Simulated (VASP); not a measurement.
**Quasiparticle energies of SnS2 in VASP**

Aim: the quasiparticle gap of SnS2, and what it costs to get it. The cell is of the CdI2 type, one of the forms listed for this formula. The start joins lattice constants measured in a paper with the fractional positions of a database entry.

Main program and level: VASP 6.6.1; PBE; plane waves and PAW (Sn_d, S), in the first sound run; inputs show where later runs differ.

## Step 1: The structure

The structure is trigonal, space group P-3m1 (No. 164). Conventional cell: a = 3.646 Å, b = 3.646 Å, c = 5.893 Å, α = 90.00°, β = 90.00°, γ = 120.00°. Sn has 6 S at 2.52 Å nearest. S has 3 Sn at 2.52 Å nearest. Farther neighbours and most contacts between anions are not listed.

As a file:

```xyz
3
Lattice="3.6456 0.0000 0.0000 -1.8228 3.1572 0.0000 0.0000 0.0000 5.8934" Properties=species:S:1:pos:R:3 pbc="T T T"
Sn    0.0000    0.0000    0.0000
S     0.0000    2.1048    1.3829
S     1.8228    1.0524    4.5105
```

## Step 2: Relaxation

The atoms are relaxed first inside the given cell, which is kept (ISIF = 2), since band edges depend on the positions.

The input, INCAR:

```
SYSTEM = SnS2
PREC = Accurate
ENCUT = 400
EDIFF = 1E-06
NELM = 100
ISMEAR = 0
SIGMA = 0.05
LREAL = .FALSE.
ALGO = Normal
GGA = PE
NBANDS = 19
LWAVE = .FALSE.
LCHARG = .FALSE.
KPAR = 8
IBRION = 2
NSW = 60
ISIF = 2
EDIFFG = -0.01
```

The input, POSCAR:

```
SnS2
1.0
    3.6456000000      0.0000000000      0.0000000000
   -1.8228000000      3.1571820000      0.0000000000
    0.0000000000      0.0000000000      5.8934000000
Sn S
1 2
Direct
    0.0000000000      0.0000000000      0.0000000000
    0.3333333300      0.6666666700      0.2346534700
    0.6666666700      0.3333333300      0.7653465300
```

The input, KPOINTS:

```
Automatic mesh
0
Gamma
7 7 4
0 0 0
```

The projector-augmented-wave data sets are Sn_d and S (PBE family, release 64).

Launch:

```sh
mpirun -np 8 vasp_std
```

The program printed:

```text
[banner, memory and clock lines left out]
running    8 mpi-ranks, on    1 nodes
 distrk:  each k-point on    1 cores,    8 groups
 distr:  one band on    1 cores,    1 groups

 POSCAR found type information on POSCAR SnS
 POSCAR found :  2 types and       3 ions
|                                                                             |
|           W    W    AA    RRRRR   N    N  II  N    N   GGGG   !!!           |
|           W    W   A  A   R    R  NN   N  II  NN   N  G    G  !!!           |
|           W    W  A    A  R    R  N N  N  II  N N  N  G       !!!           |
|           W WW W  AAAAAA  RRRRR   N  N N  II  N  N N  G  GGG   !            |
|           WW  WW  A    A  R   R   N   NN  II  N   NN  G    G                |
|           W    W  A    A  R    R  N    N  II  N    N   GGGG   !!!           |
|                                                                             |
|     For optimal performance we recommend to set                             |
|       NCORE = 2 up to number-of-cores-per-socket                            |
|     NCORE specifies how many cores store one orbital (NPAR=cpu/NCORE).      |
|     This setting can greatly improve the performance of VASP for DFT.       |
|     The default, NCORE=1 might be grossly inefficient on modern             |
|     multi-core architectures or massively parallel machines. Do your        |
|     Unfortunately you need to use the default for GW and RPA                |
|     calculations (for HF NCORE is supported but not extensively tested      |
|     yet).                                                                   |
|                                                                             |

 LDA part: xc-table for (Slater+PW92), standard interpolation
 POSCAR, INCAR and KPOINTS ok, starting setup
 FFT: planning ... GRIDC
 FFT: planning ... GRID_SOFT
 FFT: planning ... GRID
 WAVECAR not read
 entering main loop
       N       E                     dE             d eps       ncg     rms          rms(c)
DAV:   1     0.193158152055E+03    0.19316E+03   -0.10909E+04  1090   0.137E+03
DAV:   2     0.812754906132E+01   -0.18503E+03   -0.17951E+03  1132   0.369E+02
DAV:   3    -0.128614902240E+02   -0.20989E+02   -0.20626E+02  1301   0.114E+02
DAV:   4    -0.135603401504E+02   -0.69885E+00   -0.69758E+00  1337   0.224E+01
DAV:   5    -0.135801615041E+02   -0.19821E-01   -0.19819E-01  1561   0.363E+00    0.944E+00
DAV:   6    -0.130604805672E+02    0.51968E+00   -0.98647E-01  1621   0.116E+01    0.674E+00
DAV:   7    -0.130238155386E+02    0.36665E-01   -0.37025E-01  1431   0.418E+00    0.203E+00
DAV:   8    -0.130209939430E+02    0.28216E-02   -0.38438E-02  1484   0.218E+00    0.682E-01
DAV:   9    -0.130214596907E+02   -0.46575E-03   -0.29034E-03  1248   0.437E-01    0.182E-01
DAV:  10    -0.130214512646E+02    0.84261E-05   -0.36065E-04  1448   0.175E-01    0.770E-02
DAV:  11    -0.130215080858E+02   -0.56821E-04   -0.69734E-05  1172   0.550E-02    0.130E-02
DAV:  12    -0.130215127831E+02   -0.46973E-05   -0.43291E-06  1376   0.150E-02    0.138E-02
DAV:  13    -0.130215150761E+02   -0.22930E-05   -0.42335E-06  1153   0.161E-02    0.415E-03
DAV:  14    -0.130215150942E+02   -0.18128E-07   -0.12010E-07   777   0.283E-03
   1 F= -.13021515E+02 E0= -.13021515E+02  d E =-.130215E+02
 curvature:   0.00 expect dE= 0.000E+00 dE for cont linesearch  0.000E+00
 trial: gam= 0.00000 g(F)=  0.150E+00 g(S)=  0.000E+00 ort = 0.000E+00 (trialstep = 0.100E+01)
 search vector abs. value=  0.150E+00
 bond charge predicted
       N       E                     dE             d eps       ncg     rms          rms(c)
DAV:   1    -0.130917034739E+02   -0.70188E-01   -0.75191E+00  1064   0.118E+01    0.961E-01
DAV:   2    -0.131277295615E+02   -0.36026E-01   -0.41270E-01  1253   0.361E+00    0.621E-01
DAV:   3    -0.131270703721E+02    0.65919E-03   -0.71674E-03  1331   0.631E-01    0.534E-01
DAV:   4    -0.131264889534E+02    0.58142E-03   -0.18022E-03  1227   0.236E-01    0.236E-01
DAV:   5    -0.131264812730E+02    0.76804E-05   -0.49123E-04  1244   0.126E-01    0.648E-02
DAV:   6    -0.131264832849E+02   -0.20119E-05   -0.25540E-05  1442   0.369E-02    0.455E-02
DAV:   7    -0.131264768027E+02    0.64822E-05   -0.29136E-05  1165   0.301E-02    0.155E-02
DAV:   8    -0.131264771760E+02   -0.37334E-06   -0.50639E-06  1189   0.126E-02
   2 F= -.13126477E+02 E0= -.13126477E+02  d E =-.104962E+00
 trial-energy change:   -0.104962  1 .order   -0.105381   -0.149936   -0.060825
 step:   1.7173(harm=  1.6826)  dis= 0.10327  next Energy=   -13.148137 (dE=-0.127E+00)
 bond charge predicted
       N       E                     dE             d eps       ncg     rms          rms(c)
DAV:   1    -0.131309303768E+02   -0.44536E-02   -0.38529E+00  1064   0.833E+00    0.662E-01
DAV:   2    -0.131487289238E+02   -0.17799E-01   -0.20419E-01  1252   0.253E+00    0.349E-01
DAV:   3    -0.131483897466E+02    0.33918E-03   -0.35748E-03  1311   0.443E-01    0.280E-01
DAV:   4    -0.131481539017E+02    0.23584E-03   -0.97011E-04  1212   0.169E-01    0.114E-01
DAV:   5    -0.131481607054E+02   -0.68037E-05   -0.19597E-04  1189   0.824E-02    0.494E-02
DAV:   6    -0.131481622039E+02   -0.14985E-05   -0.11589E-05  1382   0.225E-02    0.291E-02
DAV:   7    -0.131481593579E+02    0.28461E-05   -0.11927E-05  1156   0.201E-02    0.137E-02
DAV:   8    -0.131481594687E+02   -0.11082E-06   -0.23819E-06  1112   0.817E-03
   3 F= -.13148159E+02 E0= -.13148159E+02  d E =-.126644E+00
 curvature:  -0.84 expect dE=-0.424E-06 dE for cont linesearch -0.424E-06
 trial: gam=-0.00183 g(F)=  0.505E-06 g(S)=  0.000E+00 ort = 0.275E-03 (trialstep = 0.114E+01)
 search vector abs. value=  0.102E-09
 reached required accuracy - stopping structural energy minimisation
```

The job ended after 13 s (8 MPI ranks of AMD EPYC 7R43, shared host; peak memory 1.2 GiB).

The logs omit lines about the potential files and the build; timing stands in the text.

From OUTCAR (step 2):

```text
ion  position               nearest neighbor table
   1  0.000  0.000  0.000-   2 2.52   3 2.52   3 2.52   2 2.52   3 2.52   2 2.52
   2  0.333  0.667  0.235-   1 2.52   1 2.52   1 2.52
   3  0.667  0.333  0.765-   1 2.52   1 2.52   1 2.52

  LATTYP: Found a hexagonal cell.
 ALAT       =     3.6456000000
 C/A-ratio  =     1.6165788896

 Subroutine GETGRP returns: Found 12 space group operations
 (whereof 12 operations were pure point group operations)

The static configuration has the point symmetry D_3d.

 Found     28 irreducible k-points:

   k-points           NKPTS =     28   k-points in BZ     NKDIM =     28   number of bands    NBANDS=     19

   dimension x,y,z NGX =    24 NGY =   24 NGZ =   40
   dimension x,y,z NGXF=    48 NGYF=   48 NGZF=   80

   ENCUT  =  400.0 eV  29.40 Ry    5.42 a.u.   5.95  5.95  9.61*2*pi/ulx,y,z

   NELECT =      26.0000    total number of electrons

 k-points in reciprocal lattice and weights: Automatic mesh
   0.00000000  0.00000000  0.00000000       0.005
   0.14285714  0.00000000  0.00000000       0.031
   0.28571429  0.00000000  0.00000000       0.031
   0.42857143  0.00000000  0.00000000       0.031
   0.14285714  0.14285714  0.00000000       0.031
   0.28571429  0.14285714  0.00000000       0.061
   0.42857143  0.14285714  0.00000000       0.031
   0.28571429  0.28571429  0.00000000       0.031
   0.00000000  0.00000000  0.25000000       0.010
[...]
0.42857143  0.14285714  0.50000000       0.031
   0.28571429  0.28571429  0.50000000       0.031

 average (electrostatic) potential at core
       1-101.7967       2 -85.7582       3 -85.7582

 E-fermi :   4.9190

 k-point     1 :       0.0000    0.0000    0.0000
  band No.  band energies     occupation
    ...
      9       4.1168      2.00000
     10       4.1168      2.00000
     11       4.3769      2.00000
     12       4.3769      2.00000
     13       4.6863      2.00000
     14       6.6393      0.00000
     15       8.4144      0.00000
     16      10.1800      0.00000
     17      10.1800      0.00000
     18      13.6216      0.00000
    ...

 k-point     2 :       0.1429    0.0000    0.0000
  band No.  band energies     occupation
    ...
      9       2.5761      2.00000
     10       3.4949      2.00000
     11       3.5710      2.00000
     12       4.5968      2.00000
     13       4.6775      2.00000
     14       7.5097      0.00000
     15       9.1630      0.00000
     16      10.0092      0.00000
     17      10.5438      0.00000
     18      12.8804      0.00000
    ...

 k-point     3 :       0.2857    0.0000    0.0000
  band No.  band energies     occupation
    ...
      9       1.0254      2.00000
     10       2.2739      2.00000
     11       2.7397      2.00000
     12       4.4027      2.00000
     13       4.5570      2.00000
     14       7.0947      0.00000
     15       9.4330      0.00000
     16      10.8879      0.00000
     17      11.1169      0.00000
     18      11.7605      0.00000
    ...

  Total        1.3709054      1.3709052      0.9420410     -0.0000000      0.0000000      0.0000000
  in kB       32.3804980     32.3804936     22.2508103     -0.0000000      0.0000000      0.0000000
  external PRESSURE =      29.0039339 kB  Pullay stress =       0.0000000 kB

  energy-cutoff  :      400.00
  volume of cell :       67.83
      direct lattice vectors                 reciprocal lattice vectors
     3.645600000  0.000000000  0.000000000     0.274303270  0.158369077  0.000000000
    -1.822800000  3.157182000  0.000000000     0.000000000  0.316738154  0.000000000
     0.000000000  0.000000000  5.893400000     0.000000000  0.000000000  0.169681338

 POSITION                                       TOTAL-FORCE (eV/Angst)
 -----------------------------------------------------------------------------------
      0.00000      0.00000      0.00000         0.000000      0.000000      0.000000
     -0.00000      2.10479      1.48618        -0.000000     -0.000000      0.002288
      1.82280      1.05239      4.40722         0.000000      0.000000     -0.002288
 -----------------------------------------------------------------------------------
    total drift:                               -0.000000     -0.000000     -0.000000

  FREE ENERGIE OF THE ION-ELECTRON SYSTEM (eV)
  ---------------------------------------------------
  free  energy   TOTEN  =       -13.1481594687 eV

  energy  without entropy=      -13.1481594687  energy(sigma->0) =      -13.14815947

 reached required accuracy - stopping structural energy minimisation

[... 3 further parts left out ...]
```

CONTCAR:

```
SnS2
   1.00000000000000
     3.6456000000000000    0.0000000000000000    0.0000000000000000
    -1.8228000000000000    3.1571820000000002    0.0000000000000000
     0.0000000000000000    0.0000000000000000    5.8933999999999997
  Sn              S
     1     2
Direct
     0.0000000000000000    0.0000000000000000    0.0000000000000000
     0.3333333300000021    0.6666666699999979    0.2521773074106614
     0.6666666699999979    0.3333333300000021    0.7478226925893386
```

The run keeps the 12 symmetry operations of its start, so it cannot find a distortion of lower symmetry.

The steps of the relaxation:

```
step  energy less that of the first step (eV)  largest force (eV/Å)
   1                                   0.0000                1.2466
   2                                  -0.1050                0.5057
   3                                  -0.1266                0.0023
```

The atoms that moved most (Å):

| atom | dx | dy | dz | length |
| --- | --- | --- | --- | --- |
| S2 | 0.000 | 0.000 | 0.103 | 0.103 |
| S3 | 0.000 | 0.000 | -0.103 | 0.103 |

Final coordinates:

```
Sn S
1.0
     3.64560    0.00000    0.00000
    -1.82280    3.15718    0.00000
     0.00000    0.00000    5.89340
Sn S
1 2
Direct
  0.00000 0.00000 0.00000
  0.33333 0.66667 0.25218
  0.66667 0.33333 0.74782
```

Numbers from this step:

```
free energy (TOTEN) : -13.15 eV
Fermi energy        : 4.919 eV
pressure            : 2.900 GPa
```

At PBE, with these data sets, the largest force is down to 0.0023 eV/Å.

(Part 1 of 3 ends here.)

[Lines on the potential files, build, host, timing and source positions are cut from VASP's logs without a mark.]

[Logs are printed without paths, hosts, clocks, repeated set-up lines and the standing remarks that a program may print on its own settings, such as how far it seeks lower states.]

[Hosts, paths, dates, database ids (printed as entryN), source tags and the programs' standing remarks are cut or masked in the printed files.]

[Pressures printed for these runs are not shown converged in the cutoff: they can be off by several GPa and have the wrong sign.]

[In band tables of VASP the shares of atoms and orbitals are scaled to a sum of 1 inside the atoms' spheres.]
